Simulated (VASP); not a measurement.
# NaVPO5 (P2_1/c) in VASP: single point with PBEsol+U

Aim: the single point of NaVPO5 with PBEsol+U.

All numbers are computed with VASP 6.6.1; they aren't measurements. Logs are shortened: lines on timing, memory, paths and dates and some standing lists are left out, and cuts for length are marked.

### 1 The cell of the first run

It takes space group P2_1/c (No. 14, monoclinic). The conventional cell has a = 6.524 Å, b = 8.455 Å, c = 7.119 Å, α = 90.00°, β = 115.29°, γ = 90.00°. V (site symmetry 1) has 6 O at 1.63 to 2.13 Å within 2.2 Å. Within 2.1 Å of P (site symmetry 1) lie 4 O at 1.54 to 1.55 Å. Na (site symmetry 1) has 8 O at 2.27 to 3.06 Å and 1 P at 2.94 Å within 3.1 Å. Within 2.1 Å of O (site symmetry 1) lie 1 P at 1.55 Å and 1 V at 2.02 Å. Within 2.1 Å of O (site symmetry 1) lie 1 P at 1.55 Å and 1 V at 1.99 Å. O (site symmetry 1) has 1 P at 1.55 Å and 1 V at 2.00 Å within 2.1 Å. Within 2.1 Å of O (site symmetry 1) lie 1 P at 1.54 Å and 1 V at 2.00 Å. O (site symmetry 1) has 2 V at 1.63 to 2.13 Å and 1 Na at 2.27 Å within 2.3 Å.

### 2 Single point, PBEsol+U, collinear spin, ferromagnetic start

Input file INCAR:

```
SYSTEM = NaVPO5
PREC = Accurate
ENCUT = 520
EDIFF = 1E-6
ISMEAR = -1
SIGMA = 0.01
LREAL = Auto
LASPH = .True.
NELM = 150
ALGO = Normal
ISIF = 2
LWAVE = .False.
LCHARG = .True.
ISPIN = 2
MAGMOM = 1 1 1 1 0 0 0 0 0 0 0 0 0 0 0 0 0 0 0 0 0 0 0 0 0 0 0 0 0 0 0 0
LORBIT = 11
LMAXMIX = 4
LDAU = .True.
LDAUTYPE = 2
LDAUL = 2 -1 -1 -1
LDAUU = 2 0 0 0
LDAUJ = 0 0 0 0
LDAUPRINT = 1
GGA = PS
LVHAR = .True.
NBANDS = 136
KPAR = 4
```

Input file KPOINTS:

```
regular mesh
0
Gamma
  3 2 3
  0 0 0
```

Input file POSCAR:

```
NaVPO5
1.0
    6.5240000000      0.0000000000      0.0000000000
    0.0000000000      8.4550000000      0.0000000000
   -3.0412372606      0.0000000000      6.4366945651
V P Na O
4 4 4 20
Direct
    0.7464500000      0.7618900000      0.5287800000
    0.2535500000      0.2618900000      0.9712200000
    0.2535500000      0.2381100000      0.4712200000
    0.7464500000      0.7381100000      0.0287800000
    0.2496000000      0.5656900000      0.2484000000
    0.7504000000      0.0656900000      0.2516000000
    0.7504000000      0.4343100000      0.7516000000
    0.2496000000      0.9343100000      0.7484000000
    0.2473000000      0.5876000000      0.7164000000
    0.7527000000      0.0876000000      0.7836000000
    0.7527000000      0.4124000000      0.2836000000
    0.2473000000      0.9124000000      0.2164000000
    0.1535000000      0.4602000000      0.3707000000
    0.8465000000      0.9602000000      0.1293000000
    0.8465000000      0.5398000000      0.6293000000
    0.1535000000      0.0398000000      0.8707000000
    0.9386000000      0.1721000000      0.4079000000
    0.0614000000      0.6721000000      0.0921000000
    0.0614000000      0.8279000000      0.5921000000
    0.9386000000      0.3279000000      0.9079000000
    0.3556000000      0.0375000000      0.6336000000
    0.6444000000      0.5375000000      0.8664000000
    0.6444000000      0.9625000000      0.3664000000
    0.3556000000      0.4625000000      0.1336000000
    0.5712000000      0.3204000000      0.6007000000
    0.4288000000      0.8204000000      0.8993000000
    0.4288000000      0.6796000000      0.3993000000
    0.5712000000      0.1796000000      0.1007000000
    0.2508000000      0.3210000000      0.7526000000
    0.7492000000      0.8210000000      0.7474000000
    0.7492000000      0.6790000000      0.2474000000
    0.2508000000      0.1790000000      0.2526000000
```

Potentials or basis: VASP PAW PBE potentials, release 64 (V_sv, P, Na_pv, O).

On the command line:

```sh
> cat potpaw_PBE.64/V_sv/POTCAR potpaw_PBE.64/P/POTCAR potpaw_PBE.64/Na_pv/POTCAR potpaw_PBE.64/O/POTCAR > POTCAR
> mpirun -np 4 vasp_std > vasp.out
```

OUTCAR:

```text
SYSTEM = NaVPO5
   PREC = Accurate
   ENCUT = 520
   EDIFF = 1E-6
   ISMEAR = -1
   LREAL = Auto
   LASPH = .True.
   NELM = 150
   ISIF = 2
   ISPIN = 2
   LORBIT = 11
   GGA = PS

 ion  position               nearest neighbor table
   1  0.746  0.762  0.529-  30 1.63  19 1.99  27 2.00  23 2.00  15 2.02  31 2.13
   2  0.254  0.262  0.971-  29 1.63  20 1.99  28 2.00  24 2.00  16 2.02  32 2.13
   3  0.254  0.238  0.471-  32 1.63  17 1.99  25 2.00  21 2.00  13 2.02  29 2.13
   4  0.746  0.738  0.029-  31 1.63  18 1.99  26 2.00  22 2.00  14 2.02  30 2.13
   5  0.250  0.566  0.248-  27 1.54  18 1.55  24 1.55  13 1.55
   6  0.750  0.066  0.252-  28 1.54  17 1.55  23 1.55  14 1.55
   7  0.750  0.434  0.752-  25 1.54  20 1.55  22 1.55  15 1.55
   8  0.250  0.934  0.748-  26 1.54  19 1.55  21 1.55  16 1.55
   9  0.247  0.588  0.716-  29 2.27  19 2.34  26 2.38  22 2.38
  10  0.753  0.088  0.784-  30 2.27  20 2.34  25 2.38  21 2.38
  11  0.753  0.412  0.284-  31 2.27  17 2.34  28 2.38  24 2.38
  12  0.247  0.912  0.216-  32 2.27  18 2.34  27 2.38  23 2.38
  13  0.154  0.460  0.371-   5 1.55   3 2.02
  14  0.846  0.960  0.129-   6 1.55   4 2.02
  15  0.846  0.540  0.629-   7 1.55   1 2.02
  16  0.154  0.040  0.871-   8 1.55   2 2.02
  17  0.939  0.172  0.408-   6 1.55   3 1.99  11 2.34
  18  0.061  0.672  0.092-   5 1.55   4 1.99  12 2.34
  19  0.061  0.828  0.592-   8 1.55   1 1.99   9 2.34
  20  0.939  0.328  0.908-   7 1.55   2 1.99  10 2.34
  21  0.356  0.038  0.634-   8 1.55   3 2.00  10 2.38
  22  0.644  0.538  0.866-   7 1.55   4 2.00   9 2.38
[... 8 lines left out ...]
  31  0.749  0.679  0.247-   4 1.63   1 2.13  11 2.27
  32  0.251  0.179  0.253-   3 1.63   2 2.13  12 2.27

  LATTYP: Found a simple monoclinic cell.
 ALAT       =     6.5240000000
 B/A-ratio  =     1.2959840589
 C/A-ratio  =     1.0912017167
 COS(beta)  =    -0.4272000647

  Lattice vectors:

 A1 = (   6.5240000000,   0.0000000000,   0.0000000000)
 A2 = (   0.0000000000,   8.4550000000,   0.0000000000)
 A3 = (  -3.0412372606,   0.0000000000,   6.4366945651)

Analysis of symmetry for initial positions (statically):
=====================================================================
 Subroutine PRICEL returns:
 Original cell was already a primitive cell.

 Routine SETGRP: Setting up the symmetry group for a
 simple monoclinic supercell.

 Subroutine GETGRP returns: Found  4 space group operations
 (whereof  2 operations were pure point group operations)
 out of a pool of  4 trial point group operations.

The static configuration has the point symmetry S_2 .
 The point group associated with its full space group is C_2h.

Analysis of symmetry for dynamics (positions and initial velocities):
=====================================================================
 Subroutine PRICEL returns:
 Original cell was already a primitive cell.

 Routine SETGRP: Setting up the symmetry group for a
 simple monoclinic supercell.

 Subroutine GETGRP returns: Found  4 space group operations
 (whereof  2 operations were pure point group operations)
 out of a pool of  4 trial point group operations.

The dynamic configuration has the point symmetry S_2 .
 The point group associated with its full space group is C_2h.

Analysis of structural, dynamic, and magnetic symmetry:
=====================================================================
 Subroutine PRICEL returns:
 Original cell was already a primitive cell.

 Routine SETGRP: Setting up the symmetry group for a
 simple monoclinic supercell.

 Subroutine GETGRP returns: Found  4 space group operations
 (whereof  2 operations were pure point group operations)
 out of a pool of  4 trial point group operations.

The overall configuration has the point symmetry S_2 .
 The point group associated with its full space group is C_2h.
[... 162 lines left out ...]
   IMIX   =      4    mixing-type and parameters
     AMIX     =   0.40;   BMIX     =  1.00
     AMIX_MAG =   1.60;   BMIX_MAG =  1.00
  volume/ion in A,a.u.               =      11.10        74.88
  Fermi-wavevector in a.u.,A,eV,Ry     =   1.395679  2.637451 26.503062  1.947920
  Thomas-Fermi vector in A             =   2.519107
   LORBIT       =     11    0 simple, 1 ext, 2 COOP (PROOUT), +10 PAW based schemes
 LDA+U is selected, type is set to LDAUTYPE =  2
   angular momentum for each species LDAUL =     2   -1   -1   -1
   U (eV)           for each species LDAUU =   2.0  0.0  0.0  0.0
   J (eV)           for each species LDAUJ =   0.0  0.0  0.0  0.0
   GGA     = PS    functional components
   LHFCALC =     F    Hartree Fock is set to
   AEXX    =    0.0000 exact exchange contribution
   IVDW    =     0    specifies the selected vdW correction
   LEPSILON=     F    determine dielectric tensor
   LRPA    =     F    only Hartree local field effects (RPA)
 spin polarized calculation
  energy-cutoff  :      520.00
  volume of cell :      355.05
 maximum number of plane-waves:      9589
 NGX is ok and might be reduce to    50
   NGX = 25   NGY = 31   NGZ = 27

atom =   1  type =  1  l = 2

 onsite density matrix

spin component  1
[... 116 lines left out ...]
  o =  0.0640  v =  0.0000  0.0000  0.0000  0.0000  0.0000  0.7884  0.1777  0.1665  0.4047  0.3942      0.0000  0.0000  0.0000  0.0000  0.0000  0.0000  0.0000  0.0000  0.0000  0.0000
  o =  0.1723  v =  0.0000  0.0000  0.0000  0.0000  0.0000  0.4130 -0.6028 -0.3317  0.1573 -0.5756      0.0000  0.0000  0.0000  0.0000  0.0000  0.0000  0.0000  0.0000  0.0000  0.0000
  o =  0.1856  v =  0.0000  0.0000  0.0000  0.0000  0.0000 -0.2342  0.0020  0.6758  0.5704 -0.4037      0.0000  0.0000  0.0000  0.0000  0.0000  0.0000  0.0000  0.0000  0.0000  0.0000
  o =  0.2099  v = -0.4619  0.4427  0.2588 -0.0897  0.7181  0.0000  0.0000  0.0000  0.0000  0.0000      0.0000  0.0000  0.0000  0.0000  0.0000  0.0000  0.0000  0.0000  0.0000  0.0000
  o =  0.2151  v =  0.0000  0.0000  0.0000  0.0000  0.0000  0.3208  0.6447  0.0692 -0.3666 -0.5851      0.0000  0.0000  0.0000  0.0000  0.0000  0.0000  0.0000  0.0000  0.0000  0.0000
  o =  0.2309  v =  0.1130 -0.3563 -0.6895 -0.3754  0.4939  0.0000  0.0000  0.0000  0.0000  0.0000      0.0000  0.0000  0.0000  0.0000  0.0000  0.0000  0.0000  0.0000  0.0000  0.0000
  o =  0.2412  v =  0.2916  0.6846 -0.1605 -0.5977 -0.2513  0.0000  0.0000  0.0000  0.0000  0.0000      0.0000  0.0000  0.0000  0.0000  0.0000  0.0000  0.0000  0.0000  0.0000  0.0000
  o =  0.3771  v =  0.0000  0.0000  0.0000  0.0000  0.0000  0.2241 -0.4352  0.6330 -0.5930  0.0897      0.0000  0.0000  0.0000  0.0000  0.0000  0.0000  0.0000  0.0000  0.0000  0.0000
  o =  0.4101  v =  0.2280 -0.4208  0.6458 -0.5864  0.1002  0.0000  0.0000  0.0000  0.0000  0.0000      0.0000  0.0000  0.0000  0.0000  0.0000  0.0000  0.0000  0.0000  0.0000  0.0000
  o =  0.9247  v = -0.7981 -0.1767 -0.1215 -0.3872 -0.4089  0.0000  0.0000  0.0000  0.0000  0.0000      0.0000  0.0000  0.0000  0.0000  0.0000  0.0000  0.0000  0.0000  0.0000  0.0000

 number of electron     219.9999997 magnetization       4.0001105

 Free energy of the ion-electron system (eV)
  ---------------------------------------------------
  ext. energy  EPLUGINS =         0.00000000
  ---------------------------------------------------
  free energy    TOTEN  =      -239.88295412 eV

  energy without entropy =     -239.88295412  energy(sigma->0) =     -239.88295412

 E-fermi :   4.1294     XC(G=0): -10.5689

 val. band max:        3.8736866666   @ k =   0.0000   0.0000   0.0000
 cond. band min:       4.9727036351   @ k =   0.3333   0.0000   0.0000
 fundamental gap:      1.0990169685
 Fermi energy:         4.1293848445

 spin component 1

 k-point     1 :       0.0000    0.0000    0.0000
  band No.  band energies     occupation
      1     -61.6881      1.00000
      2     -61.6881      1.00000
      3     -61.6859      1.00000
      4     -61.6859      1.00000
      5     -36.0696      1.00000
      6     -36.0696      1.00000
[... 1239 lines left out ...]
    121       6.8117      0.00000
    122       6.8117      0.00000
 Fermi energy:         4.1293848445

 spin component 2

 k-point     1 :       0.0000    0.0000    0.0000
  band No.  band energies     occupation
      1     -60.6669      1.00000
      2     -60.6669      1.00000
      3     -60.6644      1.00000
      4     -60.6644      1.00000
      5     -35.5955      1.00000
      6     -35.5955      1.00000
[... 1239 lines left out ...]
    121       7.2905      0.00000
    122       7.2905      0.00000
 [bands above 122 left out]

------------------------ aborting loop because EDIFF is reached ----------------------------------------

  FORCE on cell =-STRESS in cart. coord.  units (eV):
  Direction    XX          YY          ZZ          XY          YZ          ZX
  --------------------------------------------------------------------------------------
  -------------------------------------------------------------------------------------
  Total        3.6788805      2.2449420      6.0386005      0.0000000      0.0000000     -1.9169330
  in kB       16.6010591     10.1303686     27.2493670      0.0000000      0.0000000     -8.6502181
  external PRESSURE =      17.9935982 kB  Pullay stress =       0.0000000 kB

 VOLUME and BASIS-vectors are now :
 -----------------------------------------------------------------------------
  energy-cutoff  :      520.00
  volume of cell :      355.05
      direct lattice vectors                 reciprocal lattice vectors
     6.524000000  0.000000000  0.000000000     0.153280196  0.000000000  0.072422489
     0.000000000  8.455000000  0.000000000     0.000000000  0.118273211  0.000000000
    -3.041237261  0.000000000  6.436694565     0.000000000  0.000000000  0.155359244

 POSITION                                       TOTAL-FORCE (eV/Angst)
 -----------------------------------------------------------------------------------
      3.26169      6.44178      3.40360         0.562761     -0.422176     -1.293941
     -1.29955      2.21428      6.25145        -0.562761     -0.422176      1.293941
      0.22107      2.01322      3.03310        -0.562761      0.422176      1.293941
      4.78231      6.24072      0.18525         0.562761      0.422176     -1.293941
      0.87295      4.78291      1.59887        -0.024902     -0.084212     -0.046808
      4.13043      0.55541      1.61947         0.024902     -0.084212      0.046808
[... 24 lines left out ...]
      4.13538      5.74095      1.59244        -0.540919     -0.237146      1.257382
      0.86800      1.51345      1.62591         0.540919     -0.237146     -1.257382
 -----------------------------------------------------------------------------------
    total drift:                               -0.000000     -0.000000      0.000000

  FREE ENERGIE OF THE ION-ELECTRON SYSTEM (eV)
  ---------------------------------------------------
  free  energy   TOTEN  =      -239.8829541161 eV

  energy  without entropy=     -239.8829541161  energy(sigma->0) =     -239.88295412

 total charge

# of ion       s       p       d       tot
------------------------------------------
    1        2.291   6.339   2.992  11.621
    2        2.291   6.339   2.992  11.621
    3        2.291   6.339   2.992  11.621
    4        2.291   6.339   2.992  11.621
    5        0.909   1.508   0.000   2.418
    6        0.909   1.508   0.000   2.418
[... 24 lines left out ...]
   31        1.589   3.457   0.000   5.046
   32        1.589   3.457   0.000   5.046
--------------------------------------------------
tot         44.254 126.685  11.968 182.908

 magnetization (x)

# of ion       s       p       d       tot
------------------------------------------
    1        0.007   0.006   1.000   1.013
    2        0.007   0.006   1.000   1.013
    3        0.007   0.006   1.000   1.013
    4        0.007   0.006   1.000   1.013
    5        0.001   0.003   0.000   0.004
    6        0.001   0.003   0.000   0.004
[... 24 lines left out ...]
   31       -0.002  -0.081   0.000  -0.083
   32       -0.002  -0.081   0.000  -0.083
--------------------------------------------------
tot          0.020  -0.224   4.001   3.797
```

Run time: 5.4 min. Hardware: 4 MPI ranks of Intel Xeon 6975P-C (Granite Rapids), shared host; peak memory 0.94 GiB.

What came out:

| Quantity | Value |
| --- | --- |
| Free energy | -239.8830 eV |
| Pressure | 1.8 GPa |
| Largest force | 1.473 eV/Å |
| Band gap on the k mesh | 1.10 eV (least direct gap 1.14 eV) |
| Net moment | 4.00 μB per cell |
| Site moments | V +1.01; P +0.00; Na +0.00; O +0.00, +0.01, -0.00, -0.08 (each value once) μB |
| Valence electrons inside the program's atomic spheres | V 11.62; P 2.42; Na 6.04; O 5.14, 5.15, 5.16, 5.05 (each value once) |

Forces on the atoms (eV/Å):
```
V    0.563 -0.422 -1.294
V   -0.563 -0.422  1.294
V   -0.563  0.422  1.294
V    0.563  0.422 -1.294
P   -0.025 -0.084 -0.047
P    0.025 -0.084  0.047
P    0.025  0.084  0.047
P   -0.025  0.084 -0.047
Na  -0.001 -0.083 -0.026
Na   0.001 -0.083  0.026
Na   0.001  0.083  0.026
Na  -0.001  0.083 -0.026
O   -0.196 -0.101  0.107
O    0.196 -0.101 -0.107
O    0.196  0.101 -0.107
O   -0.196  0.101  0.107
O    0.092  0.078  0.067
O   -0.092  0.078 -0.067
O   -0.092 -0.078 -0.067
O    0.092 -0.078  0.067
O    0.214  0.152 -0.112
O   -0.214  0.152  0.112
O   -0.214 -0.152  0.112
O    0.214 -0.152 -0.112
O   -0.097 -0.159 -0.116
O    0.097 -0.159  0.116
O    0.097  0.159  0.116
O   -0.097  0.159 -0.116
O    0.541  0.237 -1.257
O   -0.541  0.237  1.257
O   -0.541 -0.237  1.257
O    0.541 -0.237 -1.257
```

Eigenvalues of the final occupation matrices:
```
    site  spin  trace               eigenvalues
site 1 d     1   2.02  0.21 0.23 0.24 0.41 0.92
site 1 d     2   1.01  0.06 0.17 0.19 0.22 0.38
site 2 d     1   2.02  0.21 0.23 0.24 0.41 0.92
site 2 d     2   1.01  0.06 0.17 0.19 0.22 0.38
site 3 d     1   2.02  0.21 0.23 0.24 0.41 0.92
site 3 d     2   1.01  0.06 0.17 0.19 0.22 0.38
site 4 d     1   2.02  0.21 0.23 0.24 0.41 0.92
site 4 d     2   1.01  0.06 0.17 0.19 0.22 0.38
```

Caveat: the PAW data sets were made with another functional, which shifts forces and pressure a little; an odd mesh through Γ misses points on the zone boundary, where band edges can lie.
